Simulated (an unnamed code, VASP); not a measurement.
**CdO (Monteponite) in two plane-wave programs**

One calculation is typed for both programs; each brings its own data sets and cutoff. How far apart do they land? The cell is taken from a series of VASP runs on this material, whose earlier steps may have relaxed, scaled or displaced it; both programs get it as it stands.

Calculated with the unnamed code; plane waves, with VASP 6.6.1 beside it; single point at PBEsol.

## Step 1: Set-up

The structure is cubic, space group Fm-3m (No. 225). Conventional cell: a = 4.707 Å, b = 4.707 Å, c = 4.707 Å, α = 90.00°, β = 90.00°, γ = 90.00°. Nearest to Cd lie 6 O at 2.35 Å. Nearest to O lie 6 Cd at 2.35 Å. Farther neighbours and most contacts between anions are not listed.

## Step 2: unnamed code: single point, PBEsol

The unnamed code runs on its default PAW (the set named soft_2) files.

With cell and atoms fixed, the geometry can't cause a difference; cores, projectors, grids and the points listed under the comparison can.

Input file input.yaml:

```yaml
crystal:
  lattice:
    - [0.0, 2.3535824976, 2.3535824976]
    - [2.3535824976, 0.0, 2.3535824976]
    - [2.3535824976, 2.3535824976, 0.0]
  atoms:
    - { symbol: Cd, position: [0.0, 0.0, 0.0] }
    - { symbol: O, position: [0.5, 0.5, 0.5] }
hamiltonian:
  xc: pbesol
  pseudopotentials: { kind: paw }
kpoints:
  mp_grid: { grid: [8, 8, 8] }
scf:
  occupations: { method: gaussian, width: 0.05 }
  n_extra_bands: 4
output:
  forces: true
  stress: true
  eigenvalues: true
```

Launch:

```console
$ dft run input.yaml --threads 2 --pin off --max-ram 4608MiB --backend cpu --events-out ev --progress --plain --runs-dir out
```

Numbers of over 12 decimals in the logs are rounded to 6 here.

Output:

```text
scf.n_extra_bands = 4 over 13 filled bands (N_el = 26.0): the run solves 17 bands
Engine: dft, aarch64-unknown-linux-gnu
Pseudopotentials: kind: paw
Pseudopotential: Cd, paw, valence charge 20, recommended cutoff 420 eV (normal), Cd.paw
Pseudopotential: O, paw, valence charge 6, recommended cutoff 420 eV (normal), O.paw
Functional definition: PBEsol
  exchange = pbesol_x
  correlation = pbesol_c
Crystal: 2 atoms, lattice volume = 26.075 Å³
Basis set: ecut = 420 eV, 531 PW (Γ), exchange–correlation on 48×48×48 points (8 copies of the dense FFT grid, shifted against one another)
Bands: 17, of which v1, the nominal top of the filled ones, is band 13 counted from 1 (12 counted from 0)
Symmetry: 48 space group operations
Space group: Fm-3m (ITA 225), of the structure as read, at distance tolerance 3.0e-5 Å
k-points: 29 of 512
Non-local potential: Cd, projectors of the file, l = 0: 3, l = 1: 2, l = 2: 2, l = 3: 1
Non-local potential: O, projectors of the file, l = 0: 2, l = 1: 2, l = 2: 1
PAW form: soft (Blöchl's): semilocal exchange-correlation on the pseudo side does not see the compensation charge
PAW frozen core: Cd, regenerated for the run's functional, and the local potential with it (the file was generated under x = pbe(κ = 0.804, μ = 0.219515), c = pbe(β = 0.066725))
PAW frozen core: O, regenerated for the run's functional, and the local potential with it (the file was generated under x = pbe(κ = 0.804, μ = 0.219515), c = pbe(β = 0.066725))
PAW one-centre angular grid: Cd, 590 points (default); XC on 64 Gauss nodes
PAW one-centre angular grid: O, 110 points (default); XC on 64 Gauss nodes
Initial density: superposition of atomic densities (neutral atoms: chi_scale 0, normalization atom), corrected by the library's trained network
Initial wavefunctions: pseudopotential atomic-orbital guess
Functional: x = pbesol(κ = 0.804, μ = 0.123457), c = pbesol(β = 0.046)
SCF iter   1: F=—  HF=-8744.499233 eV  |F-HF|=—  |Δ(HF+E_count)|=         —  Δρ=1.63e-2  dr2=5.91e-2  ethr=1.77e-3  ⟨swp⟩=5.1  Hψ=2189  notcnv=0
preconditioner: auto → none  [insulator: Δε(μ)=0.773 eV  Ē_g=15.204 eV  σ=0.050 eV  W_gap=0.88  n_scr=14 (ndim 8)  ℏωp=30.9 eV  f_vac=0.002  D(μ)=0.19/eV (n_scr^D=0)  ε∞_Penn≈5.1]
SCF iter   2: F=—  HF=-8744.485759 eV  |F-HF|=—  |Δ(HF+E_count)|=   1.35e-2  Δρ=5.25e-3  dr2=7.46e-3  ethr=2.27e-4  ⟨swp⟩=2.0  Hψ=838  notcnv=0
SCF iter   3: F=—  HF=-8744.484112 eV  |F-HF|=—  |Δ(HF+E_count)|=   1.65e-3  Δρ=9.85e-4  dr2=1.53e-4  ethr=2.87e-5  ⟨swp⟩=2.0  Hψ=674  notcnv=0
SCF iter   4: F=—  HF=-8744.484068 eV  |F-HF|=—  |Δ(HF+E_count)|=   4.41e-5  Δρ=3.00e-4  dr2=1.09e-5  ethr=5.88e-7  ⟨swp⟩=2.6  Hψ=871  notcnv=0
SCF iter   5: F=—  HF=-8744.484048 eV  |F-HF|=—  |Δ(HF+E_count)|=   2.00e-5  Δρ=2.12e-5  dr2=8.20e-8  ethr=4.19e-8  ⟨swp⟩=1.8  Hψ=645  notcnv=0
SCF iter   6: F=-8744.484048 eV  HF=-8744.484048 eV  |F-HF|=4.20e-10  |Δ(HF+E_count)|=   2.62e-9  Δρ=2.18e-6  dr2=3.22e-10  ethr=3.15e-10  ⟨swp⟩=2.0  Hψ=1738  notcnv=0
SCF 1 converged in 6 iterations: F = -8744.484048 eV  dr2 = 3.22e-10
  greatest PAW one-centre occupation: 1.000 electrons in one spin orbital (limit 2), on the Cd atom at site 0 (counted from 0), in its partial waves of l = 0
SCF converged after 6 iterations
Free energy (F): -8744.484048 eV
Harris-Foulkes:  -8744.484048 eV  (|F-HF|=4.20e-10)
Internal energy: -8744.483805 eV  (E = F + TS)
E sigma→0 (E₀):  -8744.483926 eV
Entropy (-TS):   -0.000244 eV (-0.122 meV/atom)
Fermi energy:    12.475489 eV
--- Per-component energies (eV) ---
  E_band       = -357.092919
  E_kinetic    = 678.538742
  E_local      = -3044.034049  (includes V_loc(G=0)·N_el)
  E_nonlocal   = 87.197780
  E_hartree    = 1406.497796
  E_xc         = -247.698548
  E_vxc        = -313.757076  (∫ρ·V_xc dr)
  E_paw        = -4167.772998  (= ΣΔE_a)
  E_vpaw       = -578.036371  (= ΣTr[D̂ρ^β])
  E_aug_tail   = 0.002375  (compensation charges beyond the density's cutoff)
  E_ewald      = -3457.592152
  E_core_change = 0.377248  (= ΣΔE_core)
  E_smearing   = -0.000244  (= −TS)
  E_closure    = 0.000000  (closes the sum)
  Σ components = -8744.484048   (vs F -8744.484048, Δ=0.00e0)
--- Forces (eV/Å), atoms counted from 1 ---
  atom   1  Cd    -0.00000000     0.00000000     0.00000000
  atom   2  O      0.00000000    -0.00000000    -0.00000000
  max |Σ_I F_I| component: 1.69e-29 eV/Å
--- Stress (GPa, compression-positive) ---
       -1.517731       0.000000      -0.000000
       -0.000000      -1.517731      -0.000000
       -0.000000      -0.000000      -1.517731
  P = ⅓ Tr σ = -1.5177 GPa (-15.177 kbar)
--- Band table (eV; the first three rows and the last of 29) ---
  k-point 0: bands = [... 9 lower, 6.0868, 11.0599, 11.0599, 11.0599, 11.9095, 26.7318, 29.2856, 29.2856]
  k-point 1: bands = [... 9 lower, 5.9986, 9.9016, 11.2764, 11.2764, 13.2991, 25.2028, 28.0657, 28.0657]
  k-point 2: bands = [... 9 lower, 6.0934, 8.9520, 11.7700, 11.7700, 14.9668, 22.4610, 26.1377, 26.1377]
  k-point 28: bands = [... 9 lower, 6.6842, 9.4197, 9.4197, 10.5412, 18.3352, 21.1991, 21.1991, 23.0231]
```

Run time: 0.49 s. Hardware: 2 threads of Arm Neoverse V2, shared host; peak memory 0.25 GiB; 0.82 s of CPU time.

The run ends at a pressure of -1.52 GPa.

## Step 3: VASP: single point, PBEsol

The same cell, functional, mesh and smearing now go to VASP, with its own data sets and cutoff.

Lines of VASP's logs that name or quote its potential files are left out.

Input file INCAR:

```
SYSTEM = CdO
PREC = Accurate
ENCUT = 520
EDIFF = 1E-06
NELM = 100
ISMEAR = 0
SIGMA = 0.05
LREAL = .FALSE.
ALGO = Normal
GGA = PS
NBANDS = 15
LORBIT = 11
LWAVE = .FALSE.
LCHARG = .TRUE.
ISIF = 2
LELF = .TRUE.
LVHAR = .TRUE.
```

Input file POSCAR:

```
CdO
1.0
    0.0000000000      2.3535824976      2.3535824976
    2.3535824976      0.0000000000      2.3535824976
    2.3535824976      2.3535824976      0.0000000000
Cd O
1 1
Direct
    0.0000000000      0.0000000000      0.0000000000
    0.5000000000      0.5000000000      0.5000000000
```

Input file KPOINTS:

```
Automatic mesh
0
Gamma
8 8 8
0 0 0
```

PAW data sets: Cd and O (PBE family, release 64).

Launch:

```console
$ mpirun -np 2 vasp_std
```

Output:

```text
[banner, memory and clock lines left out]
running    2 mpi-ranks, on    1 nodes
 distrk:  each k-point on    2 cores,    1 groups
 distr:  one band on    1 cores,    2 groups

 POSCAR found type information on POSCAR CdO
 POSCAR found :  2 types and       2 ions
|                                                                             |
|               ----> ADVICE to this user running VASP <----                  |
|                                                                             |
|     You enforced a specific xc type in the INCAR file but a different       |
|     [... a line on the potential file left out ...]
|     I HOPE YOU KNOW WHAT YOU ARE DOING!                                     |
|                                                                             |

 LDA part: xc-table for (Slater+PW92), standard interpolation
|                                                                             |
|           W    W    AA    RRRRR   N    N  II  N    N   GGGG   !!!           |
|           W    W   A  A   R    R  NN   N  II  NN   N  G    G  !!!           |
|           W    W  A    A  R    R  N N  N  II  N N  N  G       !!!           |
|           W WW W  AAAAAA  RRRRR   N  N N  II  N  N N  G  GGG   !            |
|           WW  WW  A    A  R   R   N   NN  II  N   NN  G    G                |
|           W    W  A    A  R    R  N    N  II  N    N   GGGG   !!!           |
|                                                                             |
|     The number of bands has been changed from the values supplied in        |
|     The orbitals not found in the WAVECAR file will be initialized with     |
|     random numbers, which is usually adequate. For correlated               |
|     calculations, however, you should redo the groundstate calculation.     |
|     I found NBANDS = 15. Now, NBANDS = 16.                                  |
|                                                                             |

 POSCAR, INCAR and KPOINTS ok, starting setup
 FFT: planning ... GRIDC
 FFT: planning ... GRID_SOFT
 FFT: planning ... GRID
 WAVECAR not read
 entering main loop
       N       E                     dE             d eps       ncg     rms          rms(c)
DAV:   1     0.111181526834E+03    0.11118E+03   -0.10420E+04  1016   0.116E+03
DAV:   2    -0.689782334082E+01   -0.11808E+03   -0.10878E+03  1080   0.286E+02
DAV:   3    -0.100676779517E+02   -0.31699E+01   -0.31658E+01  1104   0.510E+01
DAV:   4    -0.100751162751E+02   -0.74383E-02   -0.74382E-02  1208   0.238E+00
DAV:   5    -0.100751379227E+02   -0.21648E-04   -0.21648E-04  1144   0.114E-01    0.988E+00
DAV:   6    -0.858082780876E+01    0.14943E+01   -0.42017E+00  1256   0.355E+01    0.896E+00
DAV:   7    -0.852971742662E+01    0.51110E-01   -0.56950E-01   968   0.718E+00    0.468E+00
DAV:   8    -0.850854399699E+01    0.21173E-01   -0.10627E-01   952   0.277E+00    0.631E-01
DAV:   9    -0.850497086196E+01    0.35731E-02   -0.69568E-03  1096   0.825E-01    0.135E-01
DAV:  10    -0.850493055768E+01    0.40304E-04   -0.10913E-03   976   0.306E-01    0.521E-02
DAV:  11    -0.850495299536E+01   -0.22438E-04   -0.35190E-05  1136   0.615E-02    0.117E-02
DAV:  12    -0.850495146191E+01    0.15335E-05   -0.41017E-06   984   0.295E-02    0.344E-03
DAV:  13    -0.850495135340E+01    0.10851E-06   -0.25316E-07   544   0.531E-03
   1 F= -.85049514E+01 E0= -.85048286E+01  d E =-.245489E-03
```

From OUTCAR (step 3):

```text
ion  position               nearest neighbor table
   1  0.000  0.000  0.000-   2 2.35   2 2.35   2 2.35   2 2.35   2 2.35   2 2.35
   2  0.500  0.500  0.500-   1 2.35   1 2.35   1 2.35   1 2.35   1 2.35   1 2.35

  LATTYP: Found a face centered cubic cell.
 ALAT       =     4.7071649952

 Subroutine GETGRP returns: Found 48 space group operations
 (whereof 48 operations were pure point group operations)

The static configuration has the point symmetry O_h .

 Found     29 irreducible k-points:

   k-points           NKPTS =     29   k-points in BZ     NKDIM =     29   number of bands    NBANDS=     16

   dimension x,y,z NGX =    28 NGY =   28 NGZ =   28
   dimension x,y,z NGXF=    56 NGYF=   56 NGZF=   56

   ENCUT  =  520.0 eV  38.22 Ry    6.18 a.u.   6.19  6.19  6.19*2*pi/ulx,y,z

   NELECT =      18.0000    total number of electrons

 k-points in reciprocal lattice and weights: Automatic mesh
   0.00000000  0.00000000  0.00000000       0.002
   0.12500000  0.00000000  0.00000000       0.016
   0.25000000  0.00000000  0.00000000       0.016
   0.37500000  0.00000000  0.00000000       0.016
   0.50000000  0.00000000  0.00000000       0.008
   0.12500000  0.12500000  0.00000000       0.012
   0.25000000  0.12500000  0.00000000       0.047
   0.37500000  0.12500000  0.00000000       0.047
   0.50000000  0.12500000  0.00000000       0.047
[...]
-0.37500000  0.50000000  0.12500000       0.023
  -0.25000000  0.50000000  0.25000000       0.012

 average (electrostatic) potential at core
       1 -37.6267       2 -72.0661

 E-fermi :   1.8761

 k-point     1 :       0.0000    0.0000    0.0000
  band No.  band energies     occupation
    ...
      6      -4.5142      2.00000
      7       0.4914      2.00000
      8       0.4914      2.00000
      9       0.4914      2.00000
     10       1.2924      2.00000
     11      16.5943      0.00000
     12      18.6814      0.00000
     13      18.6814      0.00000
     14      18.6814      0.00000
     15      19.8237      0.00000
    ...

 k-point     2 :       0.1250    0.0000    0.0000
  band No.  band energies     occupation
    ...
      5      -4.6023      2.00000
      6      -4.6023      2.00000
      7      -0.6866      2.00000
      8       0.7032      2.00000
      9       0.7032      2.00000
     10       2.6949      0.00000
     11      14.7534      0.00000
     12      17.4821      0.00000
     13      17.4821      0.00000
     14      18.0670      0.00000
    ...

 k-point     3 :       0.2500    0.0000    0.0000
  band No.  band energies     occupation
    ...
      5      -4.5083      2.00000
      6      -4.5083      2.00000
      7      -1.6451      2.00000
      8       1.1858      2.00000
      9       1.1858      2.00000
     10       4.3568      0.00000
     11      11.9123      0.00000
     12      15.5779      0.00000
     13      15.5779      0.00000
     14      18.3154      0.00000
    ...

  Total       -0.0029937     -0.0029937     -0.0029937     -0.0000000     -0.0000000     -0.0000000
  in kB       -0.1839517     -0.1839517     -0.1839517     -0.0000000     -0.0000000     -0.0000000
  external PRESSURE =      -0.1839517 kB  Pullay stress =       0.0000000 kB

  energy-cutoff  :      520.00
  volume of cell :       26.07
      direct lattice vectors                 reciprocal lattice vectors
     0.000000000  2.353582498  2.353582498    -0.212442096  0.212442096  0.212442096
     2.353582498  0.000000000  2.353582498     0.212442096 -0.212442096  0.212442096
     2.353582498  2.353582498  0.000000000     0.212442096  0.212442096 -0.212442096

 POSITION                                       TOTAL-FORCE (eV/Angst)
 -----------------------------------------------------------------------------------
      0.00000      0.00000      0.00000         0.000000      0.000000      0.000000
      2.35358      2.35358      2.35358        -0.000000     -0.000000     -0.000000
 -----------------------------------------------------------------------------------
    total drift:                                0.000000      0.000000      0.000000

  FREE ENERGIE OF THE ION-ELECTRON SYSTEM (eV)
  ---------------------------------------------------
  free  energy   TOTEN  =        -8.5049513534 eV

  energy  without entropy=       -8.5047058647  energy(sigma->0) =       -8.50482861

 total charge
# of ion       s       p       d       tot
------------------------------------------
    1        0.339   0.260   9.645  10.244
    2        1.570   3.333   0.000   4.903
--------------------------------------------------
tot          1.909   3.593   9.645  15.147

[... 3 further parts left out ...]
```

The run ends at a pressure of -0.02 GPa.

## Step 4: Differences

Known differences besides the potentials themselves: the data sets hold 26 valence electrons in the unnamed code (default PAW (the set named soft_2) files) and 18 in VASP; the cutoff is 420 eV in the unnamed code and 520 eV in VASP; the unnamed code makes its cores anew for this functional, VASP keeps those of its PBE data sets; VASP leaves aspherical gradient terms in its spheres out (LASPH is not set), the unnamed code keeps them. Total energies have different zeros and are not compared.

Both answers:

```csv
quantity,unnamed code,VASP,difference
pressure (GPa),-1.52,-0.02,-1.50
pressure without the unnamed code's Pulay correction (GPa),-2.04,-0.02,-2.02
```

The unnamed code's pressure holds a Pulay correction of 0.52 GPa; VASP's holds none.

## Step 5: What the set-up changes

Further runs change the set-up of one program: the unnamed code's method, potentials or start, or VASP's data sets, cutoff or form of LDA. The table gives the unnamed code less VASP for each quantity, since a change that brings one quantity closer may part another.

```csv
run,pressure (GPa),pressure without the unnamed code's Pulay correction (GPa)
as above,-1.5,-2.0
cores kept as stored,-1.5,-2.0
The unnamed code's all-electron LAPW method,-1.5,
The unnamed code's larger PAW set (cutoff 900 eV),-1.5,
norm-conserving potentials (cutoff 1388 eV),-1.4,-1.5
```

Wall times of the further runs, in the table's order: the unnamed code 0.57 s, the unnamed code 3.6 s, the unnamed code 1.4 s and the unnamed code 1.5 s, on 2 threads of Arm Neoverse V2, shared host.

## Step 6: Summary of results

```json
{
  "difference in pressure (single point, PBEsol)": "-1.5 GPa"
}
```

In words: The difference in pressure is -1.5 GPa (single point, PBEsol), beyond the 1 GPa picked in this series as the mark of a large difference. For single point, PBEsol, no further run moves any of the tabulated differences by more than a quarter of its size. Such differences can come from data sets, numerical settings and the points named under the comparisons, not from the functional's error against experiment.

[Lines on the potential files, build, host, timing and source positions are cut from VASP's logs without a mark.]

[Logs are printed without paths, hosts, clocks, repeated set-up lines and the standing remarks that a program may print on its own settings, such as how far it seeks lower states.]

[Hosts, paths, dates, database ids (printed as entryN), source tags and the programs' standing remarks are cut or masked in the printed files.]
